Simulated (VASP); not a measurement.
# MnCl2 (R-3m) in VASP: single point with r2SCAN+U

Aim: the single point of MnCl2 with r2SCAN+U.

Program: VASP 6.6.1. These are calculated values, not measurements. Logs are shortened: lines on timing, memory, paths and dates and some standing lists are left out, and cuts for length are marked.

### Step 1. The cell of the first run

It takes space group R-3m (No. 166, trigonal). Conventional cell: a = 3.686 Å, b = 3.686 Å, c = 17.470 Å, α = 90.00°, β = 90.00°, γ = 120.00°. Mn (site symmetry -3m) has 6 Cl at 2.58 Å within 3.4 Å. Within 3.4 Å of Cl (site symmetry 3m) lie 3 Mn at 2.58 Å.

### Step 2. Single point, r2SCAN+U, collinear spin, ferromagnetic start

Input file POSCAR:

```
MnCl2
1.0
    1.8430003400      1.0640567400      5.8233308300
   -1.8430003400      1.0640567400      5.8233308300
    0.0000000000     -2.1281134900      5.8233308300
Mn Cl
1 2
Direct
    0.0000000000      0.0000000000      0.0000000000
    0.2500000000      0.2500000000      0.2500000000
    0.7500000000      0.7500000000      0.7500000000
```

Input file INCAR.step1:

```
SYSTEM = MnCl2
PREC = Accurate
ENCUT = 520
ISMEAR = 0
SIGMA = 0.05
LREAL = .FALSE.
LASPH = .TRUE.
NELM = 150
ISPIN = 2
MAGMOM = 1.03 -0.01 -0.01
LMAXMIX = 4
LDAU = .TRUE.
LDAUTYPE = 2
LDAUL = 2 -1
LDAUU = 3 0
LDAUJ = 0 0
NBANDS = 24
GGA = PE
ALGO = Normal
EDIFF = 1E-4
LWAVE = .TRUE.
LCHARG = .FALSE.
```

Input file INCAR.step2:

```
SYSTEM = MnCl2
PREC = Accurate
ENCUT = 520
EDIFF = 1E-6
ISMEAR = 0
SIGMA = 0.05
LREAL = .FALSE.
LASPH = .TRUE.
NELM = 150
ALGO = Normal
ISIF = 2
LWAVE = .FALSE.
LCHARG = .FALSE.
ISPIN = 2
MAGMOM = 1.03 -0.01 -0.01
LORBIT = 11
LMAXMIX = 4
LDAU = .TRUE.
LDAUTYPE = 2
LDAUL = 2 -1
LDAUU = 3 0
LDAUJ = 0 0
LDAUPRINT = 1
METAGGA = R2SCAN
LMIXTAU = .TRUE.
NBANDS = 24
ISTART = 1
```

Input file KPOINTS:

```
Automatic mesh
0
G
  6 6 6
  0 0 0
```

Potentials or basis: VASP PAW PBE potentials, release 64 (Mn_pv, Cl).

Run with:

```bash
cat potpaw_PBE.64/Mn_pv/POTCAR potpaw_PBE.64/Cl/POTCAR > POTCAR
cp INCAR.step1 INCAR
mpirun -np 1 vasp_std > vasp.out
cp INCAR.step2 INCAR
mpirun -np 1 vasp_std > vasp.out
```

OUTCAR:

```text
SYSTEM = MnCl2
   PREC = Accurate
   ENCUT = 520
   EDIFF = 1E-6
   ISMEAR = 0
   LREAL = .FALSE.
   LASPH = .TRUE.
   NELM = 150
   ISIF = 2
   ISPIN = 2
   LORBIT = 11
   METAGGA = R2SCAN
   ISTART = 1

 ion  position               nearest neighbor table
   1  0.000  0.000  0.000-   3 2.58   3 2.58   2 2.58   2 2.58   3 2.58   2 2.58
   2  0.250  0.250  0.250-   1 2.58   1 2.58   1 2.58
   3  0.750  0.750  0.750-   1 2.58   1 2.58   1 2.58

  LATTYP: Found a trigonal (rhomboedric) cell.
 ALAT       =     6.2000039480
 COS(alpha) =     0.8232754459

  Lattice vectors:

 A1 = (   1.8430003400,   1.0640567400,   5.8233308300)
 A2 = (  -1.8430003400,   1.0640567400,   5.8233308300)
 A3 = (   0.0000000000,  -2.1281134900,   5.8233308300)

Analysis of symmetry for initial positions (statically):
=====================================================================
 Subroutine PRICEL returns:
 Original cell was already a primitive cell.

 Routine SETGRP: Setting up the symmetry group for a
 trigonal (rhombohedral) supercell.

 Subroutine GETGRP returns: Found 12 space group operations
 (whereof 12 operations were pure point group operations)
 out of a pool of 12 trial point group operations.

The static configuration has the point symmetry D_3d.

Analysis of symmetry for dynamics (positions and initial velocities):
=====================================================================
 Subroutine PRICEL returns:
 Original cell was already a primitive cell.

 Routine SETGRP: Setting up the symmetry group for a
 trigonal (rhombohedral) supercell.

 Subroutine GETGRP returns: Found 12 space group operations
 (whereof 12 operations were pure point group operations)
 out of a pool of 12 trial point group operations.

The dynamic configuration has the point symmetry D_3d.

Analysis of structural, dynamic, and magnetic symmetry:
=====================================================================
[... 178 lines left out ...]
  o =  0.0099  v =  0.0000  0.0000  0.0000  0.0000  0.0000 -0.0000 -0.6045  0.0000  0.0000  0.7966      0.0000  0.0000  0.0000  0.0000  0.0000  0.0000  0.0000  0.0000  0.0000  0.0000
  o =  0.0099  v =  0.0000  0.0000  0.0000  0.0000  0.0000  0.7966 -0.0000  0.0000 -0.6045  0.0000      0.0000  0.0000  0.0000  0.0000  0.0000  0.0000  0.0000  0.0000  0.0000  0.0000
  o =  0.0600  v =  0.0000  0.0000  0.0000  0.0000  0.0000 -0.6045  0.0000  0.0000 -0.7966  0.0000      0.0000  0.0000  0.0000  0.0000  0.0000  0.0000  0.0000  0.0000  0.0000  0.0000
  o =  0.0600  v =  0.0000  0.0000  0.0000  0.0000  0.0000 -0.0000 -0.7966 -0.0000 -0.0000 -0.6045      0.0000  0.0000  0.0000  0.0000  0.0000  0.0000  0.0000  0.0000  0.0000  0.0000
  o =  0.9397  v =  0.0000 -0.5828 -0.0000 -0.0000  0.8126  0.0000  0.0000  0.0000  0.0000  0.0000      0.0000  0.0000  0.0000  0.0000  0.0000  0.0000  0.0000  0.0000  0.0000  0.0000
  o =  0.9397  v = -0.8126  0.0000  0.0000  0.5828 -0.0000  0.0000  0.0000  0.0000  0.0000  0.0000      0.0000  0.0000  0.0000  0.0000  0.0000  0.0000  0.0000  0.0000  0.0000  0.0000
  o =  0.9409  v =  0.0000 -0.0000  1.0000 -0.0000  0.0000  0.0000  0.0000  0.0000  0.0000  0.0000      0.0000  0.0000  0.0000  0.0000  0.0000  0.0000  0.0000  0.0000  0.0000  0.0000
  o =  0.9657  v = -0.5828  0.0000 -0.0000 -0.8126  0.0000  0.0000  0.0000  0.0000  0.0000  0.0000      0.0000  0.0000  0.0000  0.0000  0.0000  0.0000  0.0000  0.0000  0.0000  0.0000
  o =  0.9657  v =  0.0000  0.8126  0.0000  0.0000  0.5828  0.0000  0.0000  0.0000  0.0000  0.0000      0.0000  0.0000  0.0000  0.0000  0.0000  0.0000  0.0000  0.0000  0.0000  0.0000

 number of electron      26.9999995 magnetization       4.9999998

 Free energy of the ion-electron system (eV)
  ---------------------------------------------------
  ext. energy  EPLUGINS =         0.00000000
  ---------------------------------------------------
  free energy    TOTEN  =       -31.05582464 eV

  energy without entropy =      -31.05582464  energy(sigma->0) =      -31.05582464

 E-fermi :   1.6056     XC(G=0):  -9.4940

 val. band max:        1.3017663407   @ k =   0.5000   0.5000   0.5000
 cond. band min:       5.6566883463   @ k =   0.5000   0.5000   0.0000
 fundamental gap:      4.3549220057
 Fermi energy:         1.6055758817

 spin component 1

 k-point     1 :       0.0000    0.0000    0.0000
  band No.  band energies     occupation
      1     -49.9971      1.00000
      2     -49.9971      1.00000
      3     -49.9931      1.00000
      4     -13.8450      1.00000
      5     -13.0674      1.00000
      6      -3.4044      1.00000
[... 1289 lines left out ...]
     23      14.5947      0.00000
     24      16.3734      0.00000

 [... further k-points ...]
[... 5 lines left out ...]
  --------------------------------------------------------------------------------------
  -------------------------------------------------------------------------------------
  Total       -0.0677501     -0.0677501     -0.5855067      0.0000000      0.0000000      0.0000000
  in kB       -1.5841920     -1.5841920    -13.6908227      0.0000000      0.0000000      0.0000000
  external PRESSURE =      -5.6197356 kB  Pullay stress =       0.0000000 kB

 VOLUME and BASIS-vectors are now :
 -----------------------------------------------------------------------------
  energy-cutoff  :      520.00
  volume of cell :       68.52
      direct lattice vectors                 reciprocal lattice vectors
     1.843000340  1.064056740  5.823330830     0.271296749  0.156633251  0.057241009
    -1.843000340  1.064056740  5.823330830    -0.271296749  0.156633251  0.057241009
     0.000000000 -2.128113490  5.823330830     0.000000000 -0.313266501  0.057241009

 POSITION                                       TOTAL-FORCE (eV/Angst)
 -----------------------------------------------------------------------------------
      0.00000      0.00000      0.00000         0.000000      0.000000     -0.000000
      0.00000     -0.00000      4.36750         0.000000     -0.000000      0.433217
      0.00000     -0.00000     13.10249         0.000000      0.000000     -0.433217
 -----------------------------------------------------------------------------------
    total drift:                               -0.000000      0.000000      0.000000

  FREE ENERGIE OF THE ION-ELECTRON SYSTEM (eV)
  ---------------------------------------------------
  free  energy   TOTEN  =       -31.0558246363 eV

  energy  without entropy=      -31.0558246363  energy(sigma->0) =      -31.05582464

 total charge

# of ion       s       p       d       tot
------------------------------------------
    1        0.187   6.135   4.886  11.208
    2        1.606   3.574   0.000   5.180
    3        1.606   3.574   0.000   5.180
--------------------------------------------------
tot          3.400  13.283   4.886  21.569

 magnetization (x)

# of ion       s       p       d       tot
------------------------------------------
    1        0.030   0.023   4.594   4.646
    2        0.007   0.045   0.000   0.052
    3        0.007   0.045   0.000   0.052
--------------------------------------------------
tot          0.045   0.113   4.594   4.751
```

OSZICAR.step1:

```text
N       E                     dE             d eps       ncg     rms          rms(c)
DAV:   1     0.229164162764E+03    0.22916E+03   -0.13815E+04  3264   0.106E+03
DAV:   2     0.529035088742E+01   -0.22387E+03   -0.21191E+03  3392   0.293E+02
DAV:   3    -0.108514652029E+02   -0.16142E+02   -0.15985E+02  3912   0.829E+01
DAV:   4    -0.110900722711E+02   -0.23861E+00   -0.23849E+00  3400   0.110E+01
DAV:   5    -0.110947877801E+02   -0.47155E-02   -0.47153E-02  3936   0.165E+00    0.159E+01
DAV:   6    -0.143311081655E+02   -0.32363E+01   -0.19032E+01  3400   0.292E+01    0.190E+01
DAV:   7    -0.148276390117E+02   -0.49653E+00   -0.14068E+00  3288   0.102E+01    0.953E+00
DAV:   8    -0.150790502835E+02   -0.25141E+00   -0.32926E-01  3544   0.489E+00    0.521E+00
DAV:   9    -0.151308290502E+02   -0.51779E-01   -0.80213E-02  3344   0.218E+00    0.187E+00
DAV:  10    -0.151365111716E+02   -0.56821E-02   -0.14398E-02  3784   0.104E+00    0.588E-01
DAV:  11    -0.151392193915E+02   -0.27082E-02   -0.38837E-03  3352   0.539E-01    0.248E-01
DAV:  12    -0.151394852891E+02   -0.26590E-03   -0.90302E-04  3640   0.220E-01    0.836E-02
DAV:  13    -0.151395604346E+02   -0.75146E-04   -0.13156E-04  3016   0.951E-02
   1 F= -.15139560E+02 E0= -.15139560E+02  d E =-.232602E-19  mag=     5.0001
```

Run time: 17 min. Hardware: 1 thread of AMD EPYC 7R43 (Zen 3), shared host; peak memory 0.44 GiB.

What came out:

```
Free energy                                           : -31.0558 eV
Pressure                                              : -0.6 GPa
Largest force                                         : 0.433 eV/Å
Band gap on the k mesh                                : 4.35 eV (least direct gap 4.39 eV)
Net moment                                            : 5.00 μB per cell
Site moments                                          : Mn +4.65; Cl +0.05 μB
Valence electrons inside the program's atomic spheres : Mn 11.21; Cl 5.18
```

Forces in eV/Å, atoms in the order of the input:
```
Mn   0.000  0.000  0.000
Cl   0.000  0.000  0.433
Cl   0.000  0.000 -0.433
```

Eigenvalues of the final occupation matrices:
| site | spin | trace | eigenvalues |
| --- | --- | --- | --- |
| site 1 d | 1 | 4.75 | 0.94 0.94 0.94 0.97 0.97 |
| site 1 d | 2 | 0.15 | 0.01 0.01 0.01 0.06 0.06 |

Caveat: the PAW data sets were made with another functional, which shifts forces and pressure a little; a cell with one magnetic atom can't hold antiferromagnetic order, which such compounds often take. A k mesh can miss the band edges.
